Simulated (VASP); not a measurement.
**A single sheet of Bi2Te2S: relaxation and electronic structure**

Wanted: how a single sheet of Bi2Te2S relaxes, and what it costs to take an electron out.

Program: VASP 6.6.1. Level of theory: PBEsol; plane waves and PAW (S, Bi, Te). Results are calculated unless marked as measured.

This is a report of a sequence of runs, with most program output left out.

## Step 1: Starting point

The cell holds 5 atoms: 1 S, 2 Bi and 2 Te. Cell: a = 4.317 Å, b = 4.317 Å, c = 22.320 Å, α = 90.0°, β = 90.0°, γ = 120.0°. It derives from Bi2Te2S. 1 sheet cut from a layered arrangement of the crystal. Vacuum lies along c.

Structure file:

```xyz
5
Lattice="4.3168 0.0000 0.0000 -2.1584 3.7385 0.0000 0.0000 0.0000 22.3205" Properties=species:S:1:pos:R:3
S     0.0000    2.4923   14.8205
Bi    0.0000    0.0000   13.5151
Bi    0.0000    2.4923    9.2721
Te    2.1584    1.2462   11.4517
Te    0.0000    0.0000    7.5000
```

## Step 2: Surface relaxation

All atoms relax at the fixed cell.

Contents of INCAR:

```
SYSTEM = Bi2Te2S
PREC = Normal
ENCUT = 300
EDIFF = 1E-05
NELM = 120
ISMEAR = 0
SIGMA = 0.05
LREAL = .FALSE.
ALGO = Fast
GGA = PS
NBANDS = 20
LORBIT = 11
LWAVE = .FALSE.
LCHARG = .FALSE.
KPAR = 2
IBRION = 2
NSW = 40
ISIF = 2
EDIFFG = -0.03
POTIM = 0.4
MAXMIX = 40
IDIPOL = 3
LDIPOL = .TRUE.
DIPOL = 0.5 0.5 0.507
```

Contents of POSCAR:

```
Bi2Te2S
1.0
    4.3168102430      0.0000000000      0.0000000000
   -2.1584051210      3.7384673340      0.0000000000
    0.0000000000      0.0000000000     22.3204654327
S Bi Te
1 2 2
Direct
    0.3333333330      0.6666666670      0.6639855010
    0.0000000000      0.0000000000      0.6055046270
    0.3333333330      0.6666666670      0.4154087850
    0.6666666670      0.3333333330      0.5130578740
    0.0000000000      0.0000000000      0.3360144990
```

Contents of KPOINTS:

```
Automatic mesh
0
Gamma
9 9 1
0 0 0
```

Potentials, in the order of the species: S, Bi and Te (PBE family, release 64).

Run with:

```sh
mpirun -np 2 vasp_std
```

It took 37 s on 2 MPI ranks of Intel Xeon 6975P-C (Granite Rapids), shared host; peak memory 0.39 GiB.

The gap is read on the k-mesh alone, so it is an upper bound where the band edges lie off the mesh. The PAW data sets were made with PBE, which is usual practice but a small mismatch for other functionals. The data set Bi keeps the semicore shell frozen, which is cheaper and a little less accurate. The run keeps the 6 symmetry operations of its start, so it cannot find a distortion of lower symmetry.

Relaxation path:

```tsv
step	energy less that of the first step (eV)	largest force (eV/Å)
1	0.0000	0.4065
2	-0.0148	0.2918
3	-0.0273	0.2246
4	-0.0323	0.1969
5	-0.0430	0.1085
6	-0.0449	0.1869
7	-0.0475	0.0900
8	-0.0495	0.0469
9	-0.0495	0.0611
10	-0.0495	0.0465
11	-0.0495	0.0556
12	-0.0498	0.0109
```

The atoms that moved most (Å):

```tsv
atom	dx	dy	dz	length
S1	0.000	0.000	-0.130	0.130
Te5	0.000	0.000	0.115	0.115
Bi3	0.000	0.000	0.090	0.090
Bi2	0.000	0.000	-0.038	0.038
Te4	0.000	0.000	-0.037	0.037
```

Final coordinates:

```
S Bi Te
1.0
     4.31681    0.00000    0.00000
    -2.15841    3.73847    0.00000
     0.00000    0.00000   22.32047
S Bi Te
1 2 2
Direct
  0.33333 0.66667 0.65816
  0.00000 0.00000 0.60379
  0.33333 0.66667 0.41944
  0.66667 0.33333 0.51140
  0.00000 0.00000 0.34118
```

Numbers from this step:

```
electronic cycles                               : 89
electrons                                       : 28
free energy (TOTEN)                             : -21.04 eV
Fermi energy                                    : -1.020 eV
labelled metallic, from the levels on this mesh : no
dipole moment                                   : 0, 0, 0.06789 e·Å
gap on the k-mesh                               : 1.025 eV
least direct gap on the k-mesh                  : 1.187 eV
```

The run ended after 12 ionic steps, 0.050 eV below its first step, once the forces on the free atoms met EDIFFG = -0.03.

Only the dipole across the slab is computed (IDIPOL = 3); zeros along the plane are no results.

VASP counts the dipole in electrons times Å, so a positive number points the physical dipole along −c.

## Step 3: Vacuum level and density of states

A static run writes the electrostatic potential without exchange and correlation (LVHAR), which is flat in the vacuum and gives the level to count from. The dipole correction cancels the field that unlike faces would set up across the vacuum.

Contents of INCAR:

```
SYSTEM = Bi2Te2S
PREC = Normal
ENCUT = 300
EDIFF = 1E-06
NELM = 120
ISMEAR = 0
SIGMA = 0.05
LREAL = .FALSE.
ALGO = Fast
GGA = PS
NBANDS = 29
LORBIT = 11
LWAVE = .FALSE.
LCHARG = .TRUE.
IDIPOL = 3
LDIPOL = .TRUE.
DIPOL = 0.5 0.5 0.507
LVHAR = .TRUE.
LVACPOTAV = .TRUE.
LELF = .TRUE.
NEDOS = 1500
```

Contents of POSCAR:

```
Bi2Te2S
1.0
    4.3168102430      0.0000000000      0.0000000000
   -2.1584051210      3.7384673340      0.0000000000
    0.0000000000      0.0000000000     22.3204654327
S Bi Te
1 2 2
Direct
    0.3333333330      0.6666666670      0.6581588216
    0.0000000000      0.0000000000      0.6037913134
    0.3333333330      0.6666666670      0.4194365360
    0.6666666670      0.3333333330      0.5114045268
    0.0000000000      0.0000000000      0.3411800882
```

KPOINTS is that of step 2.

Contents of KPOINTS_OPT:

```
Line mode
14
Line-mode
Reciprocal
  0.00000000   0.00000000   0.00000000 GAMMA
  0.50000000   0.00000000   0.00000000 M

  0.50000000   0.00000000   0.00000000 M
  0.33333333   0.33333333   0.00000000 K

  0.33333333   0.33333333   0.00000000 K
  0.00000000   0.00000000   0.00000000 GAMMA
```

Run with:

```sh
mpirun -np 2 vasp_std
```

The job ended after 28 s (2 MPI ranks; peak memory 0.36 GiB; 51 s of CPU time).

Numbers from this step:

* electronic cycles: 21
* Fermi energy: -1.048 eV
* least gap on mesh and path: 1.020 eV
* least direct gap on mesh and path: 1.188 eV
* dipole moment: 0, 0, 0.06750 e·Å
* vacuum levels: 4.972, 4.215 eV
* ionisation potentials of the upper and lower face: 6.234, 5.477 eV
* electron affinities of the upper and lower face: 5.214, 4.457 eV

Electronic bands along the path, in eV, zero at the valence-band top; v1 is the highest filled band, c1 the lowest empty one:

```tsv
point	v4	v3	v2	v1	c1	c2	c3	c4
Γ	-0.86	-0.50	-0.30	-0.30	1.02	1.74	1.74	2.48
0.54 of the way	-1.12	-0.87	-0.37	-0.25	1.47	2.40	2.42	3.30
M	-1.59	-0.86	-0.70	-0.55	1.45	2.57	2.66	3.45
0.46 of the way	-1.94	-0.84	-0.53	-0.37	1.94	2.48	2.67	3.82
K	-2.18	-1.07	-0.36	-0.28	2.38	2.58	2.73	4.47
0.46 of the way	-1.55	-0.59	-0.38	-0.17	1.62	2.51	2.62	3.09
Γ	-0.86	-0.50	-0.30	-0.30	1.02	1.74	1.74	2.48
```

Of the projections kept (S, Bi, Te), the largest for each band there; the rest of the weight can lie on other orbitals:

```tsv
point	v4	v3	v2	v1	c1	c2	c3	c4
Γ	S 0.76	Te 0.61	Te 0.81	Te 0.81	Bi 0.72	Bi 0.72	Bi 0.72	Bi 0.65
M	Bi 0.37	Te 0.53	Te 0.46	Te 0.77	Bi 0.68	Bi 0.61	Bi 0.53	Bi 0.57
K	Bi 0.44	Te 0.71	Te 0.56	Te 0.50	Bi 0.56	Bi 0.56	Bi 0.62	Bi 0.56
Γ	S 0.76	Te 0.61	Te 0.81	Te 0.81	Bi 0.72	Bi 0.72	Bi 0.72	Bi 0.65
```

The density of states has structure finer than the step of the table below, so its rows give means over 1 eV, whole bins alone (the curve runs from -12.0 to 8.93 eV). Peaks (eV: height): total -0.9: 8.88, -0.5: 10.7, 2.6: 10.2, 7.4: 10.3; S s -11.6: 1.55, -11.4: 0.303, -10.4: 0.933, -9.1: 0.304; S p -0.9: 1.18, -0.6: 1.38, -0.5: 1.64, 2.6: 0.977; Bi s -10.8: 1.58, -10.4: 2.45, -9.6: 1.68, -9.1: 2.34; Bi p 1.9: 2.38, 2.2: 2.68, 2.6: 3.24, 4.0: 2.03.

Means over bins of 0.083 eV. Density of states against energy, zero at the valence-band top; means over each step; 7 of 9 lines; values in states/eV/cell:

```tsv
energy (eV)	total	S s	S p	Bi s	Bi p	Bi d	Te s
-11	1.63	0.115	0.00234	0.606	0.0317	0.00298	0.447
-10	2.94	0.226	0.0153	0.755	0.0668	0.0104	1.11
-9	2.05	0.148	0.0105	0.793	0.0353	0.00539	0.635
-8	0.526	0.0316	0.00294	0.225	0.00749	1.6e-4	0.173
-7	0.0551	0.00508	2.6e-4	0.0245	1.9e-4	2.8e-6	0.0171
-6	0	0	0	0	0	0	0
-5	0.0102	8.3e-5	4.7e-4	0	0.00253	2.3e-5	9.1e-5
-4	2.07	0.00951	0.145	0.00302	0.533	0.00851	0.0124
-3	4.34	0.0138	0.530	0.0248	1.09	0.0331	0.0474
-2	4.27	0.0192	0.521	0.0284	0.979	0.0446	0.0498
-1	4.31	0.00803	0.628	0.0924	0.275	0.112	0.0152
0	3.06	0.00187	0.419	0.177	0.0577	0.0668	0.00354
1	0.627	0.0123	0.0139	0.00513	0.260	0.00639	0.0244
2	3.39	0.0289	0.210	0.0219	1.26	0.0555	0.0826
3	3.62	0.0163	0.253	0.0329	1.25	0.0467	0.0515
4	3.40	0.0142	0.174	0.00806	1.06	0.107	0.0207
5	3.03	0.0128	0.158	0.00483	0.629	0.160	0.0128
6	3.04	0.00558	0.0330	0.00574	0.0810	0.212	0.00990
7	5.79	0.00621	0.111	0.0138	0.147	0.459	0.0211
8	5.46	0.00712	0.0616	0.0267	0.150	0.407	0.0262
```

Zero at the Fermi level. Planar average of the electrostatic potential against height:

height (Å), planar average of the electrostatic potential (eV) and a bar from the least value:
```
      0.0        5.8 ##############################
      0.5        5.3 #############################
      1.0        5.3 #############################
      1.5        5.3 #############################
      2.0        5.3 #############################
      2.5        5.3 #############################
      3.0        5.3 #############################
      3.5        5.3 #############################
      4.0        5.3 #############################
      4.5        5.3 #############################
      5.0        5.2 #############################
      5.5        5.1 ############################
      6.0        4.8 ############################
      6.5        3.4 #########################
      7.0       -3.2 #############
      7.5      -10.1 
      8.0       -8.4 ###
      8.5       -4.1 ###########
      9.0       -7.5 #####
      9.5       -8.5 ###
     10.0       -4.2 ###########
     10.5       -0.8 #################
     11.0       -7.3 ######
     11.5      -10.3 
     12.0       -4.7 ##########
     12.5       -0.9 #################
     13.0       -5.9 ########
     13.5       -8.8 ###
     14.0       -7.7 #####
     14.5       -7.6 #####
     15.0       -3.7 ############
     15.5        3.5 #########################
     16.0        5.5 #############################
     16.5        5.9 ##############################
     17.0        6.0 ##############################
     17.5        6.0 ##############################
     18.0        6.0 ##############################
     18.5        6.0 ##############################
     19.0        6.0 ##############################
     19.5        6.0 ##############################
     20.0        6.0 ##############################
     20.5        6.0 ##############################
     21.0        6.0 ##############################
     21.5        6.0 ##############################
     22.0        6.0 ##############################
```

Density of states in the PAW spheres, an atom over height of the layer and energy from the Fermi level.

Ten even steps from '_' (0.00 states/eV) to '@' (1.24 states/eV), each cell a mean:
```
__________
__________
++..**..++
##::@@::@@
==::++..++
::::....::
====::::--
==++::--==
--++::++++
--==::++==
..--::==--
__::::::..
__....::..
__......__
__________
__________
__________
__________
__________
__________
__________
__________
```
Columns: height of the layer (Å) from 7.6 to 14.7 (not evenly spaced); rows upwards: energy from the Fermi level (eV) from -7.9 to 0.5.

Electrostatic potential energy in the ca plane at fractional y = 0.000, with atoms of Bi and Te within 0.2 Å of it. With pseudopotentials it is smooth inside the atoms' cores, unlike the true potential.

Ten even steps from '0' (-61 eV) to '9' (5 eV), each cell a mean:
```
98400006899999999841001589999999999999999999
99731148999999999864224799999999999999999999
99987789999999999987667899999999999999999999
99999999999999999999999999999999999999999999
99999999888999889999999999999999999999999999
99999999888999888999999999999999999999999999
99999999988999999999999999999999999999999999
99998899999999999998888999999999999999999999
99864478999999999985446899999999999999999999
98500027999999999852002689999999999999999999
98300005899999999841001489999999999999999999
```
Columns run along c (16.0 Å, from fractional 0.27 to 0.99 of the cell; values clipped at the 3rd and 97th percentile), rows up along a (4.3 Å). Atoms in or near the plane, at fractional coordinates: Bi at (0.60, 0.00), Te at (0.34, 0.00).

ELF in the ca plane at fractional y = 0.000, with atoms of Bi and Te within 0.2 Å of it. It is the smooth field of the valence electrons, not physical close to the nuclei.

Values, 6 rows by 16 columns, each cell a mean:
```
0.00 0.00 0.00 0.03 0.21 0.65 0.89 0.75 0.67 0.14 0.07 0.19 0.82 0.92 0.52 0.05
0.00 0.00 0.00 0.00 0.04 0.35 0.73 0.76 0.51 0.23 0.34 0.46 0.42 0.52 0.36 0.20
0.00 0.00 0.00 0.00 0.00 0.03 0.13 0.22 0.39 0.48 0.59 0.74 0.26 0.27 0.61 0.49
0.00 0.00 0.00 0.00 0.01 0.09 0.31 0.40 0.40 0.41 0.54 0.69 0.26 0.27 0.53 0.44
0.00 0.00 0.00 0.00 0.11 0.49 0.83 0.82 0.58 0.17 0.22 0.32 0.58 0.72 0.36 0.10
0.00 0.00 0.00 0.01 0.15 0.69 0.89 0.67 0.68 0.14 0.04 0.18 0.87 0.94 0.59 0.04
```
Columns run along c (16.0 Å, from fractional 0.02 to 0.74 of the cell), rows up along a (4.3 Å). Atoms in or near the plane, at fractional coordinates: Bi at (0.60, 0.00), Te at (0.34, 0.00).

Valence density in the ca plane at fractional y = 0.000, with atoms of Bi and Te within 0.2 Å of it. It is the smooth field of the valence electrons, not physical close to the nuclei.

Ten even steps from '0' (-0.30 e/Å³) to '9' (0.51 e/Å³), each cell a mean:
```
33333333333333346994279754444444567556764433
33333333333333345799998654444444567777754433
33333333333333344578887554444455556666654443
33333333333333334455555555555565555555555443
33333333333333333444445555556666554445565543
33333333333333333344445556666676654445565544
33333333333333333444555555555666554455555443
33333333333333334456766555445555555566554443
33333333333333344689997654444444556777654433
33333333333333345897699754444444567666754433
33333333333333446982059754444444577545764433
```
Columns run along c (16.0 Å, from fractional 0.02 to 0.74 of the cell), rows up along a (4.3 Å). Atoms in or near the plane, at fractional coordinates: Bi at (0.60, 0.00), Te at (0.34, 0.00).

The density of states holds every band computed, so its fall toward the upper end of the range is no gap.

The map of layer states is cut here 0.5 eV above the Fermi level, so it leaves out the states above that.

The vacuum level lies 6.23 eV above the highest filled level at the upper face; the two faces differ by 0.76 eV, the step that the slab's dipole of 0.067 e·Å makes.

VASP counts the dipole in electrons times Å, so a positive number points the physical dipole along −c.

The program found no field-free point at its default tolerance, but its printed level agrees with the flat part of the planar average.

## Step 4: Putting the energies together

This step: slab, PBEsol; plane waves and PAW (VASP 6.6.1).

This step runs nothing: it gathers the runs above.

Numbers from this step:

| Item | Value |
| --- | --- |
| ionisation potential at the upper face | 6.234 eV |

## Step 5: What came out

```
ionisation potential of the slab : 6.23 eV
```

**Reading.** The ionisation potential is 6.23 eV at the upper face and 5.48 eV at the lower. The atom that ends on top (S) moved inwards by 0.13 Å, counted from the mean of all atoms. Semilocal band edges put the ionisation potential too low and the gap too small. Spin-orbit coupling is left out, which matters for the heavy elements here. The cell in the plane was kept as given and was not relaxed here. The slab has a gap, so the level below the vacuum is counted from the highest filled level.

[Lines on the potential files, build, host, timing and source positions are cut from VASP's logs without a mark.]

[Logs are printed without paths, hosts, clocks, repeated set-up lines and the standing remarks that a program may print on its own settings, such as how far it seeks lower states.]

[Hosts, paths, dates, database ids (printed as entryN), source tags and the programs' standing remarks are cut or masked in the printed files.]

[In band tables of VASP the shares of atoms and orbitals are scaled to a sum of 1 inside the atoms' spheres.]

[Runs that stopped without an error message from VASP are left out.]
